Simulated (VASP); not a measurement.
Write the native input for VASP 6.6.1 that does the following.

```
Task                   : single point
Functional             : PBEsol
Potentials or basis    : VASP PAW PBE potentials, release 64 (La, Ag)
Cutoff                 : 520 eV
k mesh                 : 10 × 10 × 10
Occupations            : fermi-dirac, width 0.05 eV
Spin                   : no spin polarisation
Dipole correction      : no
Further INCAR settings : ALGO = Normal; EDIFF = 1e-07; NBANDS = 18
```

The structure of LaAg lies in POSCAR:

```
LaAg
1.0
    3.4161867145      0.0000000000      0.0000000000
    0.0000000000      3.4161867145      0.0000000000
    0.0000000000      0.0000000000      3.4161867145
La Ag
1 1
Direct
    0.5000000000      0.5000000000      0.5000000000
    0.0000000000      0.0000000000      0.0000000000
```

This cell differs from its parent crystal: volume scaled by 0.75.

One way to write it, as run:

INCAR

```
PREC     = Accurate       # precision mode
ENCUT    = 520            # plane-wave cutoff, eV
EDIFF    = 1E-7           # SCF threshold, eV
ISMEAR   = -1             # smearing method
SIGMA    = 0.05           # smearing width, eV
LREAL    = F              # projectors in reciprocal space
LASPH    = T              # aspherical terms in the spheres
NELM     = 80             # most SCF steps
ALGO     = Normal         # electronic algorithm
ISIF     = 2              # what is computed and relaxed
LWAVE    = F              # write WAVECAR
LCHARG   = F              # write CHGCAR
GGA      = PS             # functional
NBANDS   = 18             # bands
```

KPOINTS

```
regular mesh
0
Gamma
  10 10 10
```

Potentials or basis: VASP PAW PBE potentials, release 64 (La, Ag).

Command:

```console
$ cat potpaw_PBE.64/La/POTCAR potpaw_PBE.64/Ag/POTCAR > POTCAR
$ mpirun -np 1 vasp_std > vasp.out
```

Results of the run:

```json
{
  "Pressure": "29.2 GPa",
  "Band gap on the k mesh": "zero (band 11 reaches 13.22 eV, above the bottom of band 12 at 9.20 eV)"
}
```

Caveat: the PAW data sets were made with another functional, which shifts forces and pressure a little; spin-orbit coupling is left out, which moves the levels of the heavy elements.

It took 33 s on 1 thread of AMD EPYC 7R13 Processor (Zen 3), on a shared host, peak memory 0.17 GiB.
